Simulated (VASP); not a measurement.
# FeCO3 (R-3c) in VASP: further runs

The runs below take FeCO3 through single point, with LDA, PBEsol.

Program: VASP 6.6.1. These are calculated values, not measurements. Logs are shortened: lines on timing, memory, paths and dates and some standing lists are left out, and cuts for length are marked.

## (1) The cell of the first run

It takes space group R-3c (No. 167, trigonal). Conventional cell: a = 4.689 Å, b = 4.689 Å, c = 15.373 Å, α = 90.00°, β = 90.00°, γ = 120.00°. Fe (site symmetry -3) has 6 O at 2.14 Å within 2.8 Å. O (site symmetry 2) has 1 C at 1.29 Å within 1.7 Å. C (site symmetry 32) has 3 O at 1.29 Å within 1.7 Å.

## (2) Single point, LDA, collinear spin, ferromagnetic start

Input file INCAR:

```
PREC     = Accurate       # precision mode
ENCUT    = 520            # plane-wave cutoff, eV
EDIFF    = 1E-7           # SCF threshold, eV
ISMEAR   = -1             # smearing method
SIGMA    = 0.05           # smearing width, eV
LREAL    = False          # projectors in reciprocal space
LASPH    = True           # aspherical terms in the spheres
NELM     = 150            # most SCF steps
ALGO     = Normal         # electronic algorithm
ISIF     = 2              # what is computed and relaxed
LWAVE    = False          # write WAVECAR
LCHARG   = False          # write CHGCAR
ISPIN    = 2              # spin polarisation
MAGMOM   = 3 3 0 0 0 0 0 0 0 0 # initial moments
LORBIT   = 11             # projections on sites
LMAXMIX  = 4              # l up to which the mixer works
NBANDS   = 45             # bands
```

Input file KPOINTS:

```
Automatic mesh
0
Gamma
  7 7 7
```

Input file POSCAR:

```
FeCO3
1.0
    2.3443500000      1.3535111036      5.1243333333
   -2.3443500000      1.3535111036      5.1243333333
    0.0000000000     -2.7070222071      5.1243333333
Fe O C
2 6 2
Direct
    0.5000000000      0.5000000000      0.5000000000
    0.0000000000      0.0000000000      0.0000000000
    0.0243000000      0.7500000000      0.4757000000
    0.7500000000      0.4757000000      0.0243000000
    0.4757000000      0.0243000000      0.7500000000
    0.9757000000      0.2500000000      0.5243000000
    0.2500000000      0.5243000000      0.9757000000
    0.5243000000      0.9757000000      0.2500000000
    0.7500000000      0.7500000000      0.7500000000
    0.2500000000      0.2500000000      0.2500000000
```

Potentials or basis: VASP PAW LDA potentials, release 64 (Fe, O, C).

Launch:

```bash
cat potpaw_LDA.64/Fe/POTCAR potpaw_LDA.64/O/POTCAR potpaw_LDA.64/C/POTCAR > POTCAR
mpirun -np 1 vasp_std > vasp.out
```

OUTCAR:

```text
PREC = Accurate
   ENCUT = 520
   EDIFF = 1E-7
   ISMEAR = -1
   LREAL = False
   LASPH = True
   NELM = 150
   ISIF = 2
   ISPIN = 2
   LORBIT = 11

 ion  position               nearest neighbor table
   1  0.500  0.500  0.500-   4 2.14   7 2.14   5 2.14   8 2.14   3 2.14   6 2.14
   2  0.000  0.000  0.000-   3 2.14   6 2.14   5 2.14   8 2.14   7 2.14   4 2.14
   3  0.024  0.750  0.476-   9 1.29   2 2.14   1 2.14
   4  0.750  0.476  0.024-   9 1.29   1 2.14   2 2.14
   5  0.476  0.024  0.750-   9 1.29   2 2.14   1 2.14
   6  0.976  0.250  0.524-  10 1.29   2 2.14   1 2.14
   7  0.250  0.524  0.976-  10 1.29   1 2.14   2 2.14
   8  0.524  0.976  0.250-  10 1.29   2 2.14   1 2.14
   9  0.750  0.750  0.750-   3 1.29   4 1.29   5 1.29
  10  0.250  0.250  0.250-   6 1.29   7 1.29   8 1.29

  LATTYP: Found a trigonal (rhomboedric) cell.
 ALAT       =     5.7954086431
 COS(alpha) =     0.6727295694

  Lattice vectors:

 A1 = (   2.3443500000,   1.3535111036,   5.1243333333)
 A2 = (  -2.3443500000,   1.3535111036,   5.1243333333)
 A3 = (   0.0000000000,  -2.7070222071,   5.1243333333)

Analysis of symmetry for initial positions (statically):
=====================================================================
 Subroutine PRICEL returns:
 Original cell was already a primitive cell.

 Routine SETGRP: Setting up the symmetry group for a
 trigonal (rhombohedral) supercell.

 Subroutine GETGRP returns: Found 12 space group operations
 (whereof  6 operations were pure point group operations)
 out of a pool of 12 trial point group operations.

The static configuration has the point symmetry S_6 .
 The point group associated with its full space group is D_3d.

Analysis of symmetry for dynamics (positions and initial velocities):
=====================================================================
 Subroutine PRICEL returns:
 Original cell was already a primitive cell.

 Routine SETGRP: Setting up the symmetry group for a
 trigonal (rhombohedral) supercell.

 Subroutine GETGRP returns: Found 12 space group operations
 (whereof  6 operations were pure point group operations)
 out of a pool of 12 trial point group operations.

The dynamic configuration has the point symmetry S_6 .
 The point group associated with its full space group is D_3d.

Analysis of structural, dynamic, and magnetic symmetry:
=====================================================================
 Subroutine PRICEL returns:
 Original cell was already a primitive cell.

 Routine SETGRP: Setting up the symmetry group for a
 trigonal (rhombohedral) supercell.

 Subroutine GETGRP returns: Found 12 space group operations
 (whereof  6 operations were pure point group operations)
 out of a pool of 12 trial point group operations.

The overall configuration has the point symmetry S_6 .
 The point group associated with its full space group is D_3d.

 Subroutine INISYM returns: Found 12 space group operations
 (whereof  6 operations are pure point group operations),
 and found     1 'primitive' translations

----------------------------------------------------------------------------------------

                                     Primitive cell

  volume of cell :      97.5602

  direct lattice vectors                    reciprocal lattice vectors
     2.344350000  1.353511104  5.124333333     0.213278734  0.123136534  0.065049112
    -2.344350000  1.353511104  5.124333333    -0.213278734  0.123136534  0.065049112
     0.000000000 -2.707022207  5.124333333     0.000000000 -0.246273069  0.065049112

  length of vectors
     5.795408643  5.795408643  5.795408643     0.254719083  0.254719083  0.254719083

  position of ions in fractional coordinates (direct lattice)
     0.500000000  0.500000000  0.500000000
     0.000000000  0.000000000  0.000000000
     0.024300000  0.750000000  0.475700000
     0.750000000  0.475700000  0.024300000
     0.475700000  0.024300000  0.750000000
     0.975700000  0.250000000  0.524300000
     0.250000000  0.524300000  0.975700000
     0.524300000  0.975700000  0.250000000
     0.750000000  0.750000000  0.750000000
     0.250000000  0.250000000  0.250000000

  ion indices of the primitive-cell ions
   primitive index   ion index
                 1           1
                 2           2
                 3           3
                 4           4
                 5           5
                 6           6
                 7           7
                 8           8
                 9           9
                10          10

----------------------------------------------------------------------------------------

 KPOINTS: Automatic mesh

[... 22 lines left out ...]
 Following reciprocal coordinates:
            Coordinates               Weight
  0.000000  0.000000  0.000000      1.000000
  0.142857  0.000000 -0.000000      6.000000
  0.285714 -0.000000 -0.000000      6.000000
  0.428571  0.000000 -0.000000      6.000000
  0.142857  0.142857 -0.000000      6.000000
  0.285714  0.142857 -0.000000     12.000000
[... 16 lines left out ...]
  0.285714  0.285714  0.142857      6.000000
  0.428571  0.285714  0.142857     12.000000
 [... further k-points ...]
   k-points           NKPTS =     44   k-points in BZ     NKDIM =     44   number of bands    NBANDS=     45
   number of dos      NEDOS =    301   number of ions     NIONS =     10
   total plane-waves  NPLWV = 110592
   dimension x,y,z NGX =    48 NGY =   48 NGZ =   48
   dimension x,y,z NGXF=    96 NGYF=   96 NGZF=   96
   ions per type =               2   6   2
   NGX,Y,Z   is equivalent  to a cutoff of  13.77, 13.77, 13.77 a.u.
   NGXF,Y,Z  is equivalent  to a cutoff of  27.54, 27.54, 27.54 a.u.
 SYSTEM =  unknown system
   PREC   = accura    normal or accurate (medium, high low for compatibility)
   ISTART =      0    job   : 0-new  1-cont  2-samecut
   ICHARG =      2    charge: 1-file 2-atom 10-const
   ISPIN  =      2    spin polarized calculation?
   LNONCOLLINEAR =      F non collinear calculations
   LSORBIT =      F    spin-orbit coupling
   LASPH  =      T    aspherical Exc in radial PAW
   ENCUT  =  520.0 eV  38.22 Ry    6.18 a.u.  10.78 10.78 10.78*2*pi/ulx,y,z
   NELM   =    150;   NELMIN=  2; NELMDL= -5     # of ELM steps
   EDIFF  = 0.1E-06   stopping-criterion for ELM
   LREAL  =      F    real-space projection
   EDIFFG = 0.1E-05   stopping-criterion for IOM
   NSW    =      0    number of steps for IOM
   IBRION =     -1    ionic relax: 0-MD 1-quasi-New 2-CG
   NFREE  =      0    steps in history (QN), initial steepest desc. (CG)
   ISIF   =      2    stress and relaxation
   ISYM   =      2    0-nonsym 1-usesym 2-fastsym
   POTIM  = 0.5000    time-step for ionic-motion
   TEBEG  =    0.0;   TEEND  =   0.0 temperature during run
   PSTRESS=    0.0 pullay stress
   NELECT =      60.0000    total number of electrons
   NUPDOWN=      -1.0000    fix difference up-down
   EMIN   =  10.00;   EMAX   =-10.00  energy-range for DOS
   EFERMI =   0.00;   METHOD = LEGACY
   ISMEAR =    -1;   SIGMA  =   0.05  broadening in eV -4-tet -1-fermi 0-gaus
   EFERMI_NEDOS =   21; number of points for ismear=-14 and -15
   IALGO  =     38    algorithm
   IMIX   =      4    mixing-type and parameters
     AMIX     =   0.40;   BMIX     =  1.00
     AMIX_MAG =   1.60;   BMIX_MAG =  1.00
  volume/ion in A,a.u.               =       9.76        65.84
  Fermi-wavevector in a.u.,A,eV,Ry     =   1.392198  2.630872 26.371013  1.938215
  Thomas-Fermi vector in A             =   2.515964
   LORBIT       =     11    0 simple, 1 ext, 2 COOP (PROOUT), +10 PAW based schemes
   GGA     = CA    functional components
   LHFCALC =     F    Hartree Fock is set to
   AEXX    =    0.0000 exact exchange contribution
   IVDW    =     0    specifies the selected vdW correction
   LEPSILON=     F    determine dielectric tensor
   LRPA    =     F    only Hartree local field effects (RPA)
 spin polarized calculation
  energy-cutoff  :      520.00
  volume of cell :       97.56
 maximum number of plane-waves:      2640
 NGX is ok and might be reduce to    48
   NGX = 21   NGY = 21   NGZ = 21

 number of electron      59.9999996 magnetization       7.9999212

 Free energy of the ion-electron system (eV)
  ---------------------------------------------------
  ext. energy  EPLUGINS =         0.00000000
  ---------------------------------------------------
  free energy    TOTEN  =       -84.13157091 eV

  energy without entropy =      -84.02701652  energy(sigma->0) =      -84.07929372

 E-fermi :   4.3449     XC(G=0): -11.4488

 val. band max:        4.3441950802   @ k =  -0.1429   0.1429   0.0000
 cond. band min:       4.3458233102   @ k =   0.1429   0.0000  -0.0000
 fundamental gap:      0.0016282301
 Fermi energy:         4.3448749497

 spin component 1

 k-point     1 :       0.0000    0.0000    0.0000
  band No.  band energies     occupation
      1     -20.3794      1.00000
      2     -19.9023      1.00000
      3     -16.9468      1.00000
      4     -16.9468      1.00000
      5     -16.7547      1.00000
      6     -16.7547      1.00000
[... 1069 lines left out ...]
     41      13.0301      0.00000
     42      13.3746      0.00000

 [... further k-points ...]

 spin component 2

 k-point     1 :       0.0000    0.0000    0.0000
  band No.  band energies     occupation
      1     -20.2447      1.00000
      2     -19.7713      1.00000
      3     -16.7856      1.00000
      4     -16.7856      1.00000
      5     -16.5970      1.00000
      6     -16.5970      1.00000
[... 1069 lines left out ...]
     41      13.4120      0.00000
     42      13.7419      0.00000

 [... further k-points ...]

 [bands above 42 left out]

------------------------ aborting loop because EDIFF is reached ----------------------------------------

  FORCE on cell =-STRESS in cart. coord.  units (eV):
  Direction    XX          YY          ZZ          XY          YZ          ZX
  --------------------------------------------------------------------------------------
  -------------------------------------------------------------------------------------
  Total       -3.6282088     -3.6282088     -6.3874492      0.0000000     -0.0000000     -0.0000000
  in kB      -59.5840414    -59.5840414   -104.8975020      0.0000000     -0.0000000     -0.0000000
  external PRESSURE =     -74.6885283 kB  Pullay stress =       0.0000000 kB

 VOLUME and BASIS-vectors are now :
 -----------------------------------------------------------------------------
  energy-cutoff  :      520.00
  volume of cell :       97.56
      direct lattice vectors                 reciprocal lattice vectors
     2.344350000  1.353511104  5.124333333     0.213278734  0.123136534  0.065049112
    -2.344350000  1.353511104  5.124333333    -0.213278734  0.123136534  0.065049112
     0.000000000 -2.707022207  5.124333333     0.000000000 -0.246273069  0.065049112

 POSITION                                       TOTAL-FORCE (eV/Angst)
 -----------------------------------------------------------------------------------
      0.00000      0.00000      7.68650        -0.000000     -0.000000      0.000000
      0.00000      0.00000      0.00000        -0.000000     -0.000000      0.000000
     -1.70129     -0.23971      6.40542         0.287906      0.498668      0.000000
      0.64306      1.59322      6.40542         0.287906     -0.498668      0.000000
      1.05824     -1.35351      6.40542        -0.575812     -0.000000      0.000000
      1.70129      0.23971      8.96758        -0.287906     -0.498668      0.000000
     -0.64306     -1.59322      8.96758        -0.287906      0.498668      0.000000
     -1.05824      1.35351      8.96758         0.575812      0.000000     -0.000000
      0.00000      0.00000     11.52975        -0.000000     -0.000000      0.000000
      0.00000      0.00000      3.84325        -0.000000      0.000000      0.000000
 -----------------------------------------------------------------------------------
    total drift:                               -0.000000      0.000000     -0.000000

  FREE ENERGIE OF THE ION-ELECTRON SYSTEM (eV)
  ---------------------------------------------------
  free  energy   TOTEN  =       -84.1315709067 eV

  energy  without entropy=      -84.0270165243  energy(sigma->0) =      -84.07929372

 total charge

# of ion       s       p       d       tot
------------------------------------------
    1        0.263   0.327   6.063   6.653
    2        0.263   0.327   6.063   6.653
    3        1.552   3.577   0.000   5.129
    4        1.552   3.577   0.000   5.129
    5        1.552   3.577   0.000   5.129
    6        1.552   3.577   0.000   5.129
    7        1.552   3.577   0.000   5.129
    8        1.552   3.577   0.000   5.129
    9        0.846   1.729   0.000   2.575
   10        0.846   1.729   0.000   2.575
--------------------------------------------------
tot         11.526  25.576  12.126  49.228

 magnetization (x)

# of ion       s       p       d       tot
------------------------------------------
    1        0.013   0.014   3.535   3.563
    2        0.013   0.014   3.535   3.563
    3        0.011   0.083   0.000   0.094
    4        0.011   0.083   0.000   0.094
    5        0.011   0.083   0.000   0.094
    6        0.011   0.083   0.000   0.094
    7        0.011   0.083   0.000   0.094
    8        0.011   0.083   0.000   0.094
    9        0.001   0.014   0.000   0.015
   10        0.001   0.014   0.000   0.015
--------------------------------------------------
tot          0.094   0.556   7.070   7.720
```

Run time: 30 min. Hardware: 1 thread of Intel Xeon 8259CL, shared host; peak memory 0.46 GiB.

What came out:

```yaml
Free_energy: -84.1316 eV
Pressure: -7.5 GPa
Largest_force: 0.576 eV/Å
Band_gap_on_the_k_mesh: zero (filled and empty bands overlap)
Net_moment: 8.00 μB per cell
Site_moments: Fe +3.56; O +0.09; C +0.01 μB
Valence_electrons_inside_the_program's_atomic_spheres: Fe 6.65; O 5.13; C 2.58
```

Forces in eV/Å, atoms in the order of the input:
```
Fe   0.000  0.000  0.000
Fe   0.000  0.000  0.000
O    0.288  0.499  0.000
O    0.288 -0.499  0.000
O   -0.576  0.000  0.000
O   -0.288 -0.499  0.000
O   -0.288  0.499  0.000
O    0.576  0.000  0.000
C    0.000  0.000  0.000
C    0.000  0.000  0.000
```

Stress tensor (GPa, compression positive):
```
 -5.96   0.00   0.00
  0.00  -5.96   0.00
  0.00   0.00 -10.49
```

Levels at points of the mesh, in eV from the Fermi level:
Spin up:
| k point | band 32 | band 33 | band 34 | band 35 | band 36 | band 37 |
| --- | --- | --- | --- | --- | --- | --- |
| (0.00, 0.00, 0.00) | -1.99 | -0.87 | -0.87 | 2.48 | 2.59 | 2.83 |
Spin down:
```tsv
k point	band 22	band 23	band 24	band 25	band 26	band 27	band 28	band 29	band 30	band 31
(0.00, 0.00, 0.00)	-3.61	-3.31	-3.31	-0.01	0.02	0.02	0.15	0.15	0.21	1.22
```

Caveat: the cell stands under tension; semilocal functionals often make such compounds metallic where correlation or magnetic order opens a gap, which also shifts bond lengths; the run started ferromagnetic, and an antiferromagnetic order may lie lower in energy.

## (3) Single point, PBEsol, collinear spin, ferromagnetic start

This run uses another cell than the first one, of 9.95 Å³/atom.

Input file INCAR:

```
  ALGO = Normal
  EDIFF = 1E-6
  ENCUT = 520
  GGA = PS
  ISIF = 2
  ISMEAR = -1
  ISPIN = 2
  LASPH = T
  LCHARG = T
  LELF = T
  LMAXMIX = 4
  LORBIT = 11
  LREAL = F
  LVHAR = T
  LWAVE = F
  MAGMOM = 3 3 0 0 0 0 0 0 0 0
  NBANDS = 45
  NELM = 150
  PREC = Accurate
  SIGMA = 0.05
```

Input file KPOINTS:

```
k-points
0
Gamma
  7 7 7
```

POSCAR, as its differences from that of step 2:

```diff
@@ -2,5 +2,5 @@
 1.0
-    2.3443500000      1.3535111036      5.1243333333
-   -2.3443500000      1.3535111036      5.1243333333
-    0.0000000000     -2.7070222071      5.1243333333
+    2.3598759492      1.3624750145      5.1582703047
+   -2.3598759492      1.3624750145      5.1582703047
+    0.0000000000     -2.7249500290      5.1582703047
 Fe O C
```

Potentials or basis: VASP PAW PBE potentials, release 64 (Fe, O, C).

Launch:

```bash
cat potpaw_PBE.64/Fe/POTCAR potpaw_PBE.64/O/POTCAR potpaw_PBE.64/C/POTCAR > POTCAR
mpirun -np 1 vasp_std > vasp.out
```

Run time: 29 min. Hardware: 1 thread of Intel Xeon 8481C, shared host; peak memory 0.58 GiB.

The run converged. Its results:

| Property | Result |
| --- | --- |
| Free energy | -80.1962 eV |
| Pressure | -4.7 GPa |
| Largest force | 0.328 eV/Å |
| Band gap on the k mesh | zero (filled and empty bands overlap) |
| Net moment | 8.00 μB per cell |
| Site moments | Fe +3.60; O +0.08; C +0.02 μB |
| Valence electrons inside the program's atomic spheres | Fe 6.60; O 5.13; C 2.54 |

Forces in eV/Å, atoms in the order of the input:
```
Fe   0.000  0.000  0.000
Fe   0.000  0.000  0.000
O    0.164  0.284  0.000
O    0.164 -0.284  0.000
O   -0.328  0.000  0.000
O   -0.164 -0.284  0.000
O   -0.164  0.284  0.000
O    0.328  0.000  0.000
C    0.000  0.000  0.000
C    0.000  0.000  0.000
```

Stress tensor (GPa, compression positive):
```
-3.79  0.00  0.00
 0.00 -3.79  0.00
 0.00  0.00 -6.49
```

Levels at points of the mesh, in eV from the Fermi level:
Spin up:
| k point | band 31 | band 32 | band 33 | band 34 | band 35 | band 36 | band 37 | band 38 |
| --- | --- | --- | --- | --- | --- | --- | --- | --- |
| (0.00, 0.00, 0.00) | -2.33 | -2.33 | -1.15 | -1.15 | 2.30 | 2.40 | 2.68 | 7.00 |
Spin down:
```csv
k point,band 23,band 24,band 25,band 26,band 27,band 28,band 29,band 30
"(0.00, 0.00, 0.00)",-3.38,-3.38,-0.05,-0.05,0.12,0.12,0.20,0.38
```

Caveat: the cell stands under tension; the PAW data sets were made with another functional, which shifts forces and pressure a little; semilocal functionals often make such compounds metallic where correlation or magnetic order opens a gap, which also shifts bond lengths; the run started ferromagnetic, and an antiferromagnetic order may lie lower in energy. With open d or f shells a metallic result of PBEsol can be an artefact of self-interaction; +U or a hybrid may open a gap.
